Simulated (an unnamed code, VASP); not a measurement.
# ScPt3: VASP beside the unnamed code

INCAR

```
PREC = Accurate ; ENCUT = 520
EDIFF = 1E-7 ; ISMEAR = 0
SIGMA = 0.1 ; LREAL = False
LASPH = True ; NELM = 100
ALGO = Normal ; ISIF = 2
LWAVE = False ; LCHARG = False
NBANDS = 28
```

The input KPOINTS:

```
regular mesh
0
Gamma
  10 10 10
```

The input POSCAR:

```
ScPt3
1.0
    4.1041729200      0.0000000000      0.0000000000
    0.0000000000      4.1041729200      0.0000000000
    0.0000000000      0.0000000000      4.1041729200
Sc Pt
1 3
Direct
    0.0000000000      0.0000000000      0.0000000000
    0.0000000000      0.5000000000      0.5000000000
    0.5000000000      0.0000000000      0.5000000000
    0.5000000000      0.5000000000      0.0000000000
```

Input for the unnamed code:

```yaml
crystal:
  lattice:
    - [4.10417292, 0.0, 0.0]
    - [0.0, 4.10417292, 0.0]
    - [0.0, 0.0, 4.10417292]
  atoms:
    - { symbol: Sc, position: [0.0, 0.0, 0.0] }
    - { symbol: Pt, position: [0.0, 0.5, 0.5] }
    - { symbol: Pt, position: [0.5, 0.0, 0.5] }
    - { symbol: Pt, position: [0.5, 0.5, 0.0] }
basis:
  ecutwfc: 420
kpoints:
  mp_grid: { grid: [10, 10, 10] }
hamiltonian:
  xc: lda
scf:
  occupations: { method: gaussian, width: 0.1 }
output:
  forces: true
  stress: true
  eigenvalues: true
```

Alike in both runs: task single point; functional LDA; k mesh 10 × 10 × 10; occupations gaussian, width 0.1 eV; no spin polarisation.

|  | VASP | unnamed code |
| --- | --- | --- |
| version | VASP 6.6.1 | unnamed code |
| potentials or method | VASP PAW LDA potentials, release 64 (Sc_sv, Pt) | scalar-relativistic, plane waves, PAW |
| plane-wave cutoff (eV) | 520 | 420 |
| valence electrons in the cell | 41 | 65 |

VASP gave:

```
gap on the k mesh at the Fermi level (eV) : none
pressure (GPa)                            : -23.1
```

**Question.** What did the unnamed code give for the same quantities?

**Answer.** gap on the k mesh at the Fermi level (eV): none; pressure (GPa): -23.7.

A gap of «none» marks a metal or a gap that the smearing closes. The two sets of potentials don't hold the same shells in valence.

Caveats: so large a pressure means that the cell lies far from this level's equilibrium, or that cutoff or potentials fall short (VASP). Spin-orbit coupling is left out, which matters for the levels of Pt.
